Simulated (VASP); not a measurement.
# LiZn3 (Fm-3m) in VASP: further runs

LiZn3 is run at these levels: r2SCAN; tasks: single point.

All numbers are computed with VASP 6.6.1; they aren't measurements. Logs are shortened: lines on timing, memory, paths and dates and some standing lists are left out, and cuts for length are marked.

## 1. The cell of the first run

The structure is cubic, space group Fm-3m (No. 225). Conventional cell: a = 6.023 Å, b = 6.023 Å, c = 6.023 Å, α = 90.00°, β = 90.00°, γ = 90.00°. Within 3.4 Å of Li (site symmetry m-3m) lie 14 Zn at 2.61 to 3.01 Å. Within 3.4 Å of Zn (site symmetry -43m) lie 4 Li at 2.61 Å and 10 Zn at 2.61 to 3.01 Å. Zn (site symmetry m-3m) has 8 Zn at 2.61 Å and 6 Li at 3.01 Å within 3.4 Å.

## 2. Single point, r2SCAN

Input file POSCAR:

```
LiZn3
1.0
    0.0000000000      3.0117011125      3.0117011125
    3.0117011125      0.0000000000      3.0117011125
    3.0117011125      3.0117011125      0.0000000000
Li Zn
1 3
Direct
    0.0000000000      0.0000000000      0.0000000000
    0.2500000000      0.2500000000      0.2500000000
    0.7500000000      0.7500000000      0.7500000000
    0.5000000000      0.5000000000      0.5000000000
```

Input file INCAR.step1:

```
SYSTEM = LiZn3
ALGO = Normal
EDIFF = 1E-4
ENCUT = 520
GGA = PE
ISMEAR = 0
LASPH = .TRUE.
LCHARG = .FALSE.
LREAL = .FALSE.
LWAVE = .TRUE.
NBANDS = 28
NELM = 100
PREC = Accurate
SIGMA = 0.1
```

Input file INCAR.step2:

```
SYSTEM = LiZn3
ALGO = Normal
EDIFF = 1E-6
ENCUT = 520
ISIF = 2
ISMEAR = 0
ISTART = 1
LASPH = .TRUE.
LCHARG = .FALSE.
LMIXTAU = .TRUE.
LREAL = .FALSE.
LWAVE = .FALSE.
METAGGA = R2SCAN
NBANDS = 28
NELM = 100
PREC = Accurate
SIGMA = 0.1
```

Input file KPOINTS:

```
k-points
0
G
  12 12 12
  0 0 0
```

Potentials or basis: VASP PAW PBE potentials, release 64 (Li_sv, Zn).

Command:

```
$ cat potpaw_PBE.64/Li_sv/POTCAR potpaw_PBE.64/Zn/POTCAR > POTCAR
$ cp INCAR.step1 INCAR
$ mpirun -np 1 vasp_std > vasp.out
$ cp INCAR.step2 INCAR
$ mpirun -np 1 vasp_std > vasp.out
```

OUTCAR:

```text
SYSTEM = LiZn3
   EDIFF = 1E-6
   ENCUT = 520
   ISIF = 2
   ISMEAR = 0
   ISTART = 1
   LASPH = .TRUE.
   LREAL = .FALSE.
   METAGGA = R2SCAN
   NELM = 100
   PREC = Accurate

 ion  position               nearest neighbor table
   1  0.000  0.000  0.000-   2 2.61   3 2.61   3 2.61   3 2.61   3 2.61   2 2.61   2 2.61   2 2.61

   2  0.250  0.250  0.250-   1 2.61   4 2.61   1 2.61   1 2.61   1 2.61   4 2.61   4 2.61   4 2.61
                             3 3.01   3 3.01   3 3.01   3 3.01   3 3.01   3 3.01
   3  0.750  0.750  0.750-   1 2.61   4 2.61   4 2.61   4 2.61   4 2.61   1 2.61   1 2.61   1 2.61
                             2 3.01   2 3.01   2 3.01   2 3.01   2 3.01   2 3.01
   4  0.500  0.500  0.500-   2 2.61   3 2.61   2 2.61   2 2.61   2 2.61   3 2.61   3 2.61   3 2.61

  LATTYP: Found a face centered cubic cell.
 ALAT       =     6.0234022250

  Lattice vectors:

 A1 = (   0.0000000000,   3.0117011125,   3.0117011125)
 A2 = (   3.0117011125,   0.0000000000,   3.0117011125)
 A3 = (   3.0117011125,   3.0117011125,   0.0000000000)

Analysis of symmetry for initial positions (statically):
=====================================================================
 Subroutine PRICEL returns:
 Original cell was already a primitive cell.

 Routine SETGRP: Setting up the symmetry group for a
 face centered cubic supercell.

 Subroutine GETGRP returns: Found 48 space group operations
 (whereof 48 operations were pure point group operations)
 out of a pool of 48 trial point group operations.

The static configuration has the point symmetry O_h .

Analysis of symmetry for dynamics (positions and initial velocities):
=====================================================================
 Subroutine PRICEL returns:
 Original cell was already a primitive cell.

 Routine SETGRP: Setting up the symmetry group for a
 face centered cubic supercell.

 Subroutine GETGRP returns: Found 48 space group operations
 (whereof 48 operations were pure point group operations)
 out of a pool of 48 trial point group operations.

The dynamic configuration has the point symmetry O_h .

 Subroutine INISYM returns: Found 48 space group operations
 (whereof 48 operations are pure point group operations),
 and found     1 'primitive' translations

----------------------------------------------------------------------------------------

                                     Primitive cell

  volume of cell :      54.6343

  direct lattice vectors                    reciprocal lattice vectors
     0.000000000  3.011701112  3.011701112    -0.166019130  0.166019130  0.166019130
     3.011701112  0.000000000  3.011701112     0.166019130 -0.166019130  0.166019130
     3.011701112  3.011701112  0.000000000     0.166019130  0.166019130 -0.166019130

  length of vectors
     4.259188559  4.259188559  4.259188559     0.287553569  0.287553569  0.287553569

  position of ions in fractional coordinates (direct lattice)
     0.000000000  0.000000000  0.000000000
     0.250000000  0.250000000  0.250000000
     0.750000000  0.750000000  0.750000000
     0.500000000  0.500000000  0.500000000

  ion indices of the primitive-cell ions
   primitive index   ion index
                 1           1
                 2           2
                 3           3
                 4           4

----------------------------------------------------------------------------------------

 KPOINTS: k-points

Automatic generation of k-mesh.
 Grid dimensions read from file:
 generate k-points for:   12   12   12

 Generating k-lattice:

  Cartesian coordinates                     Fractional coordinates (reciprocal lattice)
    -0.013834928  0.013834928  0.013834928     0.083333333  0.000000000  0.000000000
     0.013834928 -0.013834928  0.013834928     0.000000000  0.083333333  0.000000000
     0.013834928  0.013834928 -0.013834928     0.000000000  0.000000000  0.083333333

  Length of vectors
     0.023962797  0.023962797  0.023962797

  Shift w.r.t. Gamma in fractional coordinates (k-lattice)
     0.000000000  0.000000000  0.000000000

 Subroutine IBZKPT returns following result:
 ===========================================

 Found     72 irreducible k-points:

 Following reciprocal coordinates:
            Coordinates               Weight
  0.000000  0.000000  0.000000      1.000000
  0.083333  0.000000  0.000000      8.000000
  0.166667  0.000000  0.000000      8.000000
  0.250000  0.000000  0.000000      8.000000
  0.333333  0.000000  0.000000      8.000000
  0.416667  0.000000  0.000000      8.000000
[... 16 lines left out ...]
  0.500000  0.166667  0.000000     24.000000
 -0.416667  0.166667  0.000000     24.000000
 [... further k-points ...]
   k-points           NKPTS =     72   k-points in BZ     NKDIM =     72   number of bands    NBANDS=     28
   number of dos      NEDOS =    301   number of ions     NIONS =      4
   total plane-waves  NPLWV =  32768
   dimension x,y,z NGX =    32 NGY =   32 NGZ =   32
   dimension x,y,z NGXF=    64 NGYF=   64 NGZF=   64
   ions per type =               1   3
   NGX,Y,Z   is equivalent  to a cutoff of  12.49, 12.49, 12.49 a.u.
   NGXF,Y,Z  is equivalent  to a cutoff of  24.98, 24.98, 24.98 a.u.
 SYSTEM =  LiZn3
   PREC   = accura    normal or accurate (medium, high low for compatibility)
   ISTART =      1    job   : 0-new  1-cont  2-samecut
   ICHARG =      0    charge: 1-file 2-atom 10-const
   ISPIN  =      1    spin polarized calculation?
   LNONCOLLINEAR =      F non collinear calculations
   LSORBIT =      F    spin-orbit coupling
   LASPH  =      T    aspherical Exc in radial PAW
   ENCUT  =  520.0 eV  38.22 Ry    6.18 a.u.   7.92  7.92  7.92*2*pi/ulx,y,z
   NELM   =    100;   NELMIN=  2; NELMDL=  0     # of ELM steps
   EDIFF  = 0.1E-05   stopping-criterion for ELM
   LREAL  =      F    real-space projection
   EDIFFG = 0.1E-04   stopping-criterion for IOM
   NSW    =      0    number of steps for IOM
   IBRION =     -1    ionic relax: 0-MD 1-quasi-New 2-CG
   NFREE  =      0    steps in history (QN), initial steepest desc. (CG)
   ISIF   =      2    stress and relaxation
   ISYM   =      2    0-nonsym 1-usesym 2-fastsym
   POTIM  = 0.5000    time-step for ionic-motion
   TEBEG  =    0.0;   TEEND  =   0.0 temperature during run
   PSTRESS=    0.0 pullay stress
   NELECT =      39.0000    total number of electrons
   NUPDOWN=      -1.0000    fix difference up-down
   EMIN   =  10.00;   EMAX   =-10.00  energy-range for DOS
   EFERMI =   0.00;   METHOD = LEGACY
   ISMEAR =     0;   SIGMA  =   0.10  broadening in eV -4-tet -1-fermi 0-gaus
   EFERMI_NEDOS =   21; number of points for ismear=-14 and -15
   IALGO  =     38    algorithm
   IMIX   =      4    mixing-type and parameters
     AMIX     =   0.40;   BMIX     =  1.00
     AMIX_MAG =   1.60;   BMIX_MAG =  1.00
  volume/ion in A,a.u.               =      13.66        92.17
  Fermi-wavevector in a.u.,A,eV,Ry     =   1.463102  2.764861 29.125535  2.140666
  Thomas-Fermi vector in A             =   2.579236
   LORBIT       =      0    0 simple, 1 ext, 2 COOP (PROOUT), +10 PAW based schemes
   METAGGA = R2SCAN    functional components
   LHFCALC =     F    Hartree Fock is set to
   AEXX    =    0.0000 exact exchange contribution
   IVDW    =     0    specifies the selected vdW correction
   LEPSILON=     F    determine dielectric tensor
   LRPA    =     F    only Hartree local field effects (RPA)
 non-spin polarized calculation
 Gauss-broadening in eV      SIGMA  =   0.10
  energy-cutoff  :      520.00
  volume of cell :       54.63
 maximum number of plane-waves:      1484
   NGX = 15   NGY = 15   NGZ = 15

 number of electron      39.0000010 magnetization

 Free energy of the ion-electron system (eV)
  ---------------------------------------------------
  ext. energy  EPLUGINS =         0.00000000
  ---------------------------------------------------
  free energy    TOTEN  =       -29.78188435 eV

  energy without entropy =      -29.77601615  energy(sigma->0) =      -29.77895025

 E-fermi :   3.0759     XC(G=0): -12.1921

 val. band max:        3.0664665542   @ k =  -0.4167   0.0833   0.0000
 cond. band min:       3.0769515401   @ k =   0.5000   0.4167   0.0000
 fundamental gap:      0.0104849859
 Fermi energy:         3.0759017081

 k-point     1 :       0.0000    0.0000    0.0000
  band No.  band energies     occupation
      1     -44.6856      2.00000
      2      -7.1028      2.00000
      3      -5.3882      2.00000
      4      -5.3882      2.00000
      5      -5.0873      2.00000
      6      -5.0873      2.00000
[... 20 lines left out ...]
     27       9.0103      0.00000
     28       9.5630      0.00000

 k-point     2 :       0.0833    0.0000    0.0000
  band No.  band energies     occupation
      1     -44.6855      2.00000
      2      -7.0197      2.00000
      3      -5.3764      2.00000
      4      -5.3764      2.00000
      5      -5.1450      2.00000
      6      -5.1091      2.00000
[... 20 lines left out ...]
     27       8.9440      0.00000
     28      10.2532      0.00000

 k-point     3 :       0.1667    0.0000    0.0000
  band No.  band energies     occupation
      1     -44.6854      2.00000
      2      -6.7753      2.00000
      3      -5.3414      2.00000
      4      -5.3414      2.00000
      5      -5.1911      2.00000
      6      -5.1366      2.00000
[... 20 lines left out ...]
     27      10.1449      0.00000
     28      11.7864      0.00000

 k-point     4 :       0.2500    0.0000    0.0000
  band No.  band energies     occupation
      1     -44.6854      2.00000
      2      -6.3908      2.00000
      3      -5.2855      2.00000
      4      -5.2855      2.00000
      5      -5.2099      2.00000
      6      -5.1613      2.00000
[... 20 lines left out ...]
     27      11.3654      0.00000
     28      13.9944      0.00000

 k-point     5 :       0.3333    0.0000    0.0000
  band No.  band energies     occupation
      1     -44.6852      2.00000
      2      -5.9311      2.00000
      3      -5.2157      2.00000
      4      -5.2157      2.00000
      5      -5.2033      2.00000
      6      -5.1814      2.00000
[... 20 lines left out ...]
     27      12.5018      0.00000
     28      16.4686      0.00000

 k-point     6 :       0.4167    0.0000    0.0000
  band No.  band energies     occupation
      1     -44.6852      2.00000
      2      -5.5556      2.00000
      3      -5.1956      2.00000
      4      -5.1956      2.00000
      5      -5.1822      2.00000
      6      -5.1478      2.00000
[... 463 lines left out ...]
      5      -5.1955      2.00000
      6      -5.1894      2.00000
[... 20 lines left out ...]
     27      12.7962      0.00000
     28      14.9448      0.00000

 k-point    22 :       0.4167    0.1667    0.0000
  band No.  band energies     occupation
      1     -44.6852      2.00000
      2      -5.6351      2.00000
      3      -5.2490      2.00000
      4      -5.2263      2.00000
      5      -5.2103      2.00000
      6      -5.1374      2.00000
[... 20 lines left out ...]
     27      14.0563      0.00000
     28      15.6644      0.00000

 k-point    23 :       0.5000    0.1667    0.0000
  band No.  band energies     occupation
      1     -44.6851      2.00000
      2      -5.4087      2.00000
      3      -5.2743      2.00000
      4      -5.2133      2.00000
      5      -5.2110      2.00000
      6      -5.1144      2.00000
[... 20 lines left out ...]
     27      14.4116      0.00000
     28      15.1406      0.00000

 k-point    24 :      -0.4167    0.1667    0.0000
  band No.  band energies     occupation
      1     -44.6851      2.00000
      2      -5.3893      2.00000
      3      -5.2584      2.00000
      4      -5.2049      2.00000
      5      -5.1885      2.00000
      6      -5.1389      2.00000
[... 20 lines left out ...]
     27      13.3956      0.00000
     28      16.8386      0.00000

 [... further k-points ...]
[... 5 lines left out ...]
  --------------------------------------------------------------------------------------
  -------------------------------------------------------------------------------------
  Total        0.0708507      0.0708507      0.0708507      0.0000000      0.0000000     -0.0000000
  in kB        2.0777290      2.0777290      2.0777290      0.0000000      0.0000000     -0.0000000
  external PRESSURE =       2.0777290 kB  Pullay stress =       0.0000000 kB

 VOLUME and BASIS-vectors are now :
 -----------------------------------------------------------------------------
  energy-cutoff  :      520.00
  volume of cell :       54.63
      direct lattice vectors                 reciprocal lattice vectors
     0.000000000  3.011701112  3.011701112    -0.166019130  0.166019130  0.166019130
     3.011701112  0.000000000  3.011701112     0.166019130 -0.166019130  0.166019130
     3.011701112  3.011701112  0.000000000     0.166019130  0.166019130 -0.166019130

 POSITION                                       TOTAL-FORCE (eV/Angst)
 -----------------------------------------------------------------------------------
      0.00000      0.00000      0.00000         0.000000     -0.000000      0.000000
      1.50585      1.50585      1.50585         0.000000      0.000000      0.000000
      4.51755      4.51755      4.51755        -0.000000     -0.000000     -0.000000
      3.01170      3.01170      3.01170         0.000000     -0.000000      0.000000
 -----------------------------------------------------------------------------------
    total drift:                               -0.000000     -0.000000      0.000000

  FREE ENERGIE OF THE ION-ELECTRON SYSTEM (eV)
  ---------------------------------------------------
  free  energy   TOTEN  =       -29.7818843514 eV

  energy  without entropy=      -29.7760161537  energy(sigma->0) =      -29.77895025
```

It took 5.1 min on 1 thread of Intel Xeon Platinum 8259CL at 2.50GHz (Skylake/Cascade Lake), shared host; peak memory 0.24 GiB.

Results:

| Quantity | Value |
| --- | --- |
| Free energy | -29.7819 eV |
| Band gap on the k mesh | zero (an odd number of electrons rules out a gap without spin polarisation) |

Caveat: the cutoff is under 1.25 times the usual one of these potentials, so pressure, stress and relaxed cells hold a basis-set (Pulay) error; the PAW data sets were made with another functional, which shifts forces and pressure a little.

(Part 1 of 2 ends here.)

The gap in the log of VASP goes by the Fermi energy; the results here count the filled bands.